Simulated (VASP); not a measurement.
# Hf2SnC (P6_3/mmc) in VASP: single point with PBEsol

Aim: the single point of Hf2SnC with PBEsol.

All numbers are computed with VASP 6.6.1; they aren't measurements. Logs are shortened: lines on timing, memory, paths and dates and some standing lists are left out, and cuts for length are marked.

**1. The cell of the first run**

It takes space group P6_3/mmc (No. 194, hexagonal). The conventional cell has a = 3.227 Å, b = 3.227 Å, c = 14.145 Å, α = 90.00°, β = 90.00°, γ = 120.00°. Hf (site symmetry 3m) has 3 C at 2.23 Å and 3 Sn at 2.97 Å and 3 Hf at 3.08 Å within 3.1 Å. Within 4.0 Å of Sn (site symmetry -6m2) lie 6 Hf at 2.97 Å and 6 Sn at 3.23 Å and 6 C at 4.00 Å. C (site symmetry -3m) has 6 Hf at 2.23 Å within 2.9 Å.

**2. Single point, PBEsol (15.94 Å³/atom)**

The input, INCAR:

```
ALGO     = Normal         # electronic algorithm
EDIFF    = 1E-6           # SCF threshold, eV
ENCUT    = 600            # plane-wave cutoff, eV
GGA      = PS             # functional
GGA_COMPAT= False        
ISIF     = 2              # what is computed and relaxed
ISMEAR   = 0              # smearing method
LASPH    = True           # aspherical terms in the spheres
LCHARG   = False          # write CHGCAR
LREAL    = False          # projectors in reciprocal space
LWAVE    = False          # write WAVECAR
NBANDS   = 48             # bands
NELM     = 120            # most SCF steps
PREC     = Accurate       # precision mode
SIGMA    = 0.1            # smearing width, eV
```

The input, KPOINTS:

```
k-points
0
Gamma
  18 18 4
```

The input, POSCAR:

```
Hf2SnC
1.0
    3.2268973699      0.0000000000      0.0000000000
   -1.6134486849      2.7945750978      0.0000000000
    0.0000000000      0.0000000000     14.1453103593
Hf Sn C
4 2 2
Direct
    0.3333333333      0.6666666667      0.0866073553
    0.6666666667      0.3333333333      0.5866073553
    0.6666666667      0.3333333333      0.9133926447
    0.3333333333      0.6666666667      0.4133926447
    0.3333333333      0.6666666667      0.7500000000
    0.6666666667      0.3333333333      0.2500000000
    0.0000000000      0.0000000000      0.0000000000
    0.0000000000      0.0000000000      0.5000000000
```

Potentials or basis: VASP PAW PBE potentials, release 64 (Hf_pv, Sn_d, C).

Run with:

```bash
$ cat potpaw_PBE.64/Hf_pv/POTCAR potpaw_PBE.64/Sn_d/POTCAR potpaw_PBE.64/C/POTCAR > POTCAR
$ mpirun -np 1 vasp_std > vasp.out
```

OUTCAR:

```text
EDIFF = 1E-6
   ENCUT = 600
   GGA = PS
   ISIF = 2
   ISMEAR = 0
   LASPH = True
   LREAL = False
   NELM = 120
   PREC = Accurate

 ion  position               nearest neighbor table
   1  0.333  0.667  0.087-   7 2.23   7 2.23   7 2.23   6 2.97   6 2.97   6 2.97   3 3.08   3 3.08
                             3 3.08
   2  0.667  0.333  0.587-   8 2.23   8 2.23   8 2.23   5 2.97   5 2.97   5 2.97   4 3.08   4 3.08
                             4 3.08
   3  0.667  0.333  0.913-   7 2.23   7 2.23   7 2.23   5 2.97   5 2.97   5 2.97   1 3.08   1 3.08
                             1 3.08
   4  0.333  0.667  0.413-   8 2.23   8 2.23   8 2.23   6 2.97   6 2.97   6 2.97   2 3.08   2 3.08
                             2 3.08
   5  0.333  0.667  0.750-   2 2.97   3 2.97   2 2.97   3 2.97   2 2.97   3 2.97
   6  0.667  0.333  0.250-   1 2.97   4 2.97   1 2.97   4 2.97   1 2.97   4 2.97
   7  0.000  0.000  0.000-   1 2.23   3 2.23   3 2.23   1 2.23   3 2.23   1 2.23
   8  0.000  0.000  0.500-   2 2.23   4 2.23   2 2.23   4 2.23   2 2.23   4 2.23

  LATTYP: Found a hexagonal cell.
 ALAT       =     3.2268973699
 C/A-ratio  =     4.3835637573

  Lattice vectors:

 A1 = (   3.2268973699,   0.0000000000,   0.0000000000)
 A2 = (  -1.6134486849,   2.7945750978,   0.0000000000)
 A3 = (   0.0000000000,   0.0000000000,  14.1453103593)

Analysis of symmetry for initial positions (statically):
=====================================================================
 Subroutine PRICEL returns:
 Original cell was already a primitive cell.

 Routine SETGRP: Setting up the symmetry group for a
 hexagonal supercell.

 Subroutine GETGRP returns: Found 24 space group operations
 (whereof 12 operations were pure point group operations)
 out of a pool of 24 trial point group operations.

The static configuration has the point symmetry D_3d.
 The point group associated with its full space group is D_6h.

Analysis of symmetry for dynamics (positions and initial velocities):
=====================================================================
 Subroutine PRICEL returns:
 Original cell was already a primitive cell.

 Routine SETGRP: Setting up the symmetry group for a
 hexagonal supercell.

 Subroutine GETGRP returns: Found 24 space group operations
 (whereof 12 operations were pure point group operations)
 out of a pool of 24 trial point group operations.

The dynamic configuration has the point symmetry D_3d.
 The point group associated with its full space group is D_6h.

 Subroutine INISYM returns: Found 24 space group operations
 (whereof 12 operations are pure point group operations),
 and found     1 'primitive' translations

----------------------------------------------------------------------------------------

                                     Primitive cell

  volume of cell :     127.5597

  direct lattice vectors                    reciprocal lattice vectors
     3.226897370  0.000000000  0.000000000     0.309895198  0.178918076  0.000000000
    -1.613448685  2.794575098  0.000000000     0.000000000  0.357836152  0.000000000
     0.000000000  0.000000000 14.145310359     0.000000000  0.000000000  0.070694808

  length of vectors
     3.226897370  3.226897370 14.145310359     0.357836152  0.357836152  0.070694808

  position of ions in fractional coordinates (direct lattice)
     0.333333333  0.666666667  0.086607355
     0.666666667  0.333333333  0.586607355
     0.666666667  0.333333333  0.913392645
     0.333333333  0.666666667  0.413392645
     0.333333333  0.666666667  0.750000000
     0.666666667  0.333333333  0.250000000
     0.000000000  0.000000000  0.000000000
     0.000000000  0.000000000  0.500000000

  ion indices of the primitive-cell ions
   primitive index   ion index
                 1           1
                 2           2
                 3           3
                 4           4
                 5           5
                 6           6
                 7           7
                 8           8

----------------------------------------------------------------------------------------

 KPOINTS: k-points

Automatic generation of k-mesh.
 Grid dimensions read from file:
 generate k-points for:   18   18    4

 Generating k-lattice:

  Cartesian coordinates                     Fractional coordinates (reciprocal lattice)
     0.017216400  0.009939893  0.000000000     0.055555556  0.000000000  0.000000000
     0.000000000  0.019879786  0.000000000     0.000000000  0.055555556  0.000000000
     0.000000000  0.000000000  0.017673702     0.000000000  0.000000000  0.250000000

  Length of vectors
     0.019879786  0.019879786  0.017673702

  Shift w.r.t. Gamma in fractional coordinates (k-lattice)
     0.000000000  0.000000000  0.000000000

 Subroutine IBZKPT returns following result:
 ===========================================

 Found    111 irreducible k-points:

 Following reciprocal coordinates:
            Coordinates               Weight
  0.000000  0.000000  0.000000      1.000000
  0.055556 -0.000000  0.000000      6.000000
  0.111111 -0.000000  0.000000      6.000000
  0.166667  0.000000  0.000000      6.000000
  0.222222 -0.000000  0.000000      6.000000
  0.277778 -0.000000  0.000000      6.000000
[... 16 lines left out ...]
  0.333333  0.111111  0.000000     12.000000
  0.388889  0.111111  0.000000     12.000000
 [... further k-points ...]
   k-points           NKPTS =    111   k-points in BZ     NKDIM =    111   number of bands    NBANDS=     48
   number of dos      NEDOS =    301   number of ions     NIONS =      8
   total plane-waves  NPLWV =  94080
   dimension x,y,z NGX =    28 NGY =   28 NGZ =  120
   dimension x,y,z NGXF=    56 NGYF=   56 NGZF=  240
   ions per type =               4   2   2
   NGX,Y,Z   is equivalent  to a cutoff of  14.43, 14.43, 14.10 a.u.
   NGXF,Y,Z  is equivalent  to a cutoff of  28.85, 28.85, 28.21 a.u.
 SYSTEM =  unknown system
   PREC   = accura    normal or accurate (medium, high low for compatibility)
   ISTART =      0    job   : 0-new  1-cont  2-samecut
   ICHARG =      2    charge: 1-file 2-atom 10-const
   ISPIN  =      1    spin polarized calculation?
   LNONCOLLINEAR =      F non collinear calculations
   LSORBIT =      F    spin-orbit coupling
   LASPH  =      T    aspherical Exc in radial PAW
   ENCUT  =  600.0 eV  44.10 Ry    6.64 a.u.   6.44  6.44 28.25*2*pi/ulx,y,z
   NELM   =    120;   NELMIN=  2; NELMDL= -5     # of ELM steps
   EDIFF  = 0.1E-05   stopping-criterion for ELM
   LREAL  =      F    real-space projection
   EDIFFG = 0.1E-04   stopping-criterion for IOM
   NSW    =      0    number of steps for IOM
   IBRION =     -1    ionic relax: 0-MD 1-quasi-New 2-CG
   NFREE  =      0    steps in history (QN), initial steepest desc. (CG)
   ISIF   =      2    stress and relaxation
   ISYM   =      2    0-nonsym 1-usesym 2-fastsym
   POTIM  = 0.5000    time-step for ionic-motion
   TEBEG  =    0.0;   TEEND  =   0.0 temperature during run
   PSTRESS=    0.0 pullay stress
   NELECT =      76.0000    total number of electrons
   NUPDOWN=      -1.0000    fix difference up-down
   EMIN   =  10.00;   EMAX   =-10.00  energy-range for DOS
   EFERMI =   0.00;   METHOD = LEGACY
   ISMEAR =     0;   SIGMA  =   0.10  broadening in eV -4-tet -1-fermi 0-gaus
   EFERMI_NEDOS =   21; number of points for ismear=-14 and -15
   IALGO  =     38    algorithm
   IMIX   =      4    mixing-type and parameters
     AMIX     =   0.40;   BMIX     =  1.00
     AMIX_MAG =   1.60;   BMIX_MAG =  1.00
  volume/ion in A,a.u.               =      15.94       107.60
  Fermi-wavevector in a.u.,A,eV,Ry     =   1.377553  2.603197 25.819115  1.897651
  Thomas-Fermi vector in A             =   2.502695
   LORBIT       =      0    0 simple, 1 ext, 2 COOP (PROOUT), +10 PAW based schemes
   GGA     = PS    functional components
   LHFCALC =     F    Hartree Fock is set to
   AEXX    =    0.0000 exact exchange contribution
   IVDW    =     0    specifies the selected vdW correction
   LEPSILON=     F    determine dielectric tensor
   LRPA    =     F    only Hartree local field effects (RPA)
 non-spin polarized calculation
 Gauss-broadening in eV      SIGMA  =   0.10
  energy-cutoff  :      600.00
  volume of cell :      127.56
 maximum number of plane-waves:      4304
 NGX is ok and might be reduce to    28
   NGX = 13   NGY = 13   NGZ = 57

 number of electron      76.0000005 magnetization

 Free energy of the ion-electron system (eV)
  ---------------------------------------------------
  ext. energy  EPLUGINS =         0.00000000
  ---------------------------------------------------
  free energy    TOTEN  =       -76.41954151 eV

  energy without entropy =      -76.40483660  energy(sigma->0) =      -76.41218906

 E-fermi :   8.0381     XC(G=0): -12.2106

 val. band max:        8.0326953925   @ k =   0.1667   0.0556   0.5000
 cond. band min:       8.0436743735   @ k =   0.2222   0.1667   0.5000
 fundamental gap:      0.0109789810
 Fermi energy:         8.0381071644

 k-point     1 :       0.0000    0.0000    0.0000
  band No.  band energies     occupation
      1     -22.6416      2.00000
      2     -22.6311      2.00000
      3     -22.0488      2.00000
      4     -22.0365      2.00000
      5     -21.9124      2.00000
      6     -21.9124      2.00000
[... 40 lines left out ...]
     47      11.9920      0.00000
     48      12.0738      0.00000

 k-point     2 :       0.0556   -0.0000    0.0000
  band No.  band energies     occupation
      1     -22.6362      2.00000
      2     -22.6261      2.00000
      3     -22.0555      2.00000
      4     -22.0436      2.00000
      5     -21.9260      2.00000
      6     -21.9258      2.00000
[... 40 lines left out ...]
     47      12.1112      0.00000
     48      12.2140      0.00000

 k-point     3 :       0.1111   -0.0000    0.0000
  band No.  band energies     occupation
      1     -22.6208      2.00000
      2     -22.6118      2.00000
      3     -22.0822      2.00000
      4     -22.0723      2.00000
      5     -21.9584      2.00000
      6     -21.9570      2.00000
[... 1060 lines left out ...]
     47      12.5471      0.00000
     48      12.7288      0.00000

 k-point    24 :       0.3889    0.1111    0.0000
  band No.  band energies     occupation
      1     -22.5850      2.00000
      2     -22.5820      2.00000
      3     -22.5098      2.00000
      4     -22.5093      2.00000
      5     -22.2073      2.00000
      6     -22.2045      2.00000
[... 40 lines left out ...]
     47      12.5929      0.00000
     48      12.8910      0.00000

 [... further k-points ...]

------------------------ aborting loop because EDIFF is reached ----------------------------------------

  FORCE on cell =-STRESS in cart. coord.  units (eV):
  Direction    XX          YY          ZZ          XY          YZ          ZX
  --------------------------------------------------------------------------------------
  -------------------------------------------------------------------------------------
  Total        8.2281639      8.2281639      8.1012038      0.0000000      0.0000000     -0.0000000
  in kB      103.3475291    103.3475291    101.7528825      0.0000000      0.0000000     -0.0000000
  external PRESSURE =     102.8159803 kB  Pullay stress =       0.0000000 kB

 VOLUME and BASIS-vectors are now :
 -----------------------------------------------------------------------------
  energy-cutoff  :      600.00
  volume of cell :      127.56
      direct lattice vectors                 reciprocal lattice vectors
     3.226897370  0.000000000  0.000000000     0.309895198  0.178918076  0.000000000
    -1.613448685  2.794575098  0.000000000     0.000000000  0.357836152  0.000000000
     0.000000000  0.000000000 14.145310359     0.000000000  0.000000000  0.070694808

 POSITION                                       TOTAL-FORCE (eV/Angst)
 -----------------------------------------------------------------------------------
     -0.00000      1.86305      1.22509         0.000000      0.000000     -0.053719
      1.61345      0.93153      8.29774         0.000000      0.000000     -0.053719
      1.61345      0.93153     12.92022         0.000000     -0.000000      0.053719
     -0.00000      1.86305      5.84757        -0.000000      0.000000      0.053719
     -0.00000      1.86305     10.60898        -0.000000      0.000000      0.000000
      1.61345      0.93153      3.53633         0.000000     -0.000000      0.000000
      0.00000      0.00000      0.00000         0.000000      0.000000      0.000000
      0.00000      0.00000      7.07266         0.000000      0.000000      0.000000
 -----------------------------------------------------------------------------------
    total drift:                               -0.000000      0.000000     -0.000000

  FREE ENERGIE OF THE ION-ELECTRON SYSTEM (eV)
  ---------------------------------------------------
  free  energy   TOTEN  =       -76.4195415141 eV

  energy  without entropy=      -76.4048365992  energy(sigma->0) =      -76.41218906
```

Run time: 9.2 min. Hardware: 1 thread of Intel Xeon 6975P-C (Granite Rapids), shared host; peak memory 0.78 GiB.

Results:

```yaml
Free_energy: -76.4195 eV
Pressure: 10.3 GPa
Largest_force: 0.054 eV/Å
Band_gap_on_the_k_mesh: zero (bands 38 and 39 overlap by 2.01 eV)
```

Forces in eV/Å, atoms in the order of the input:
```
Hf   0.000  0.000 -0.054
Hf   0.000  0.000 -0.054
Hf   0.000  0.000  0.054
Hf   0.000  0.000  0.054
Sn   0.000  0.000  0.000
Sn   0.000  0.000  0.000
C    0.000  0.000  0.000
C    0.000  0.000  0.000
```

Stress tensor (GPa, compression positive):
```
10.33  0.00  0.00
 0.00 10.33  0.00
 0.00  0.00 10.18
```

Caveat: the cell stands under pressure; the PAW data sets were made with another functional, which shifts forces and pressure a little; spin-orbit coupling is left out, which moves the levels of the heavy elements.
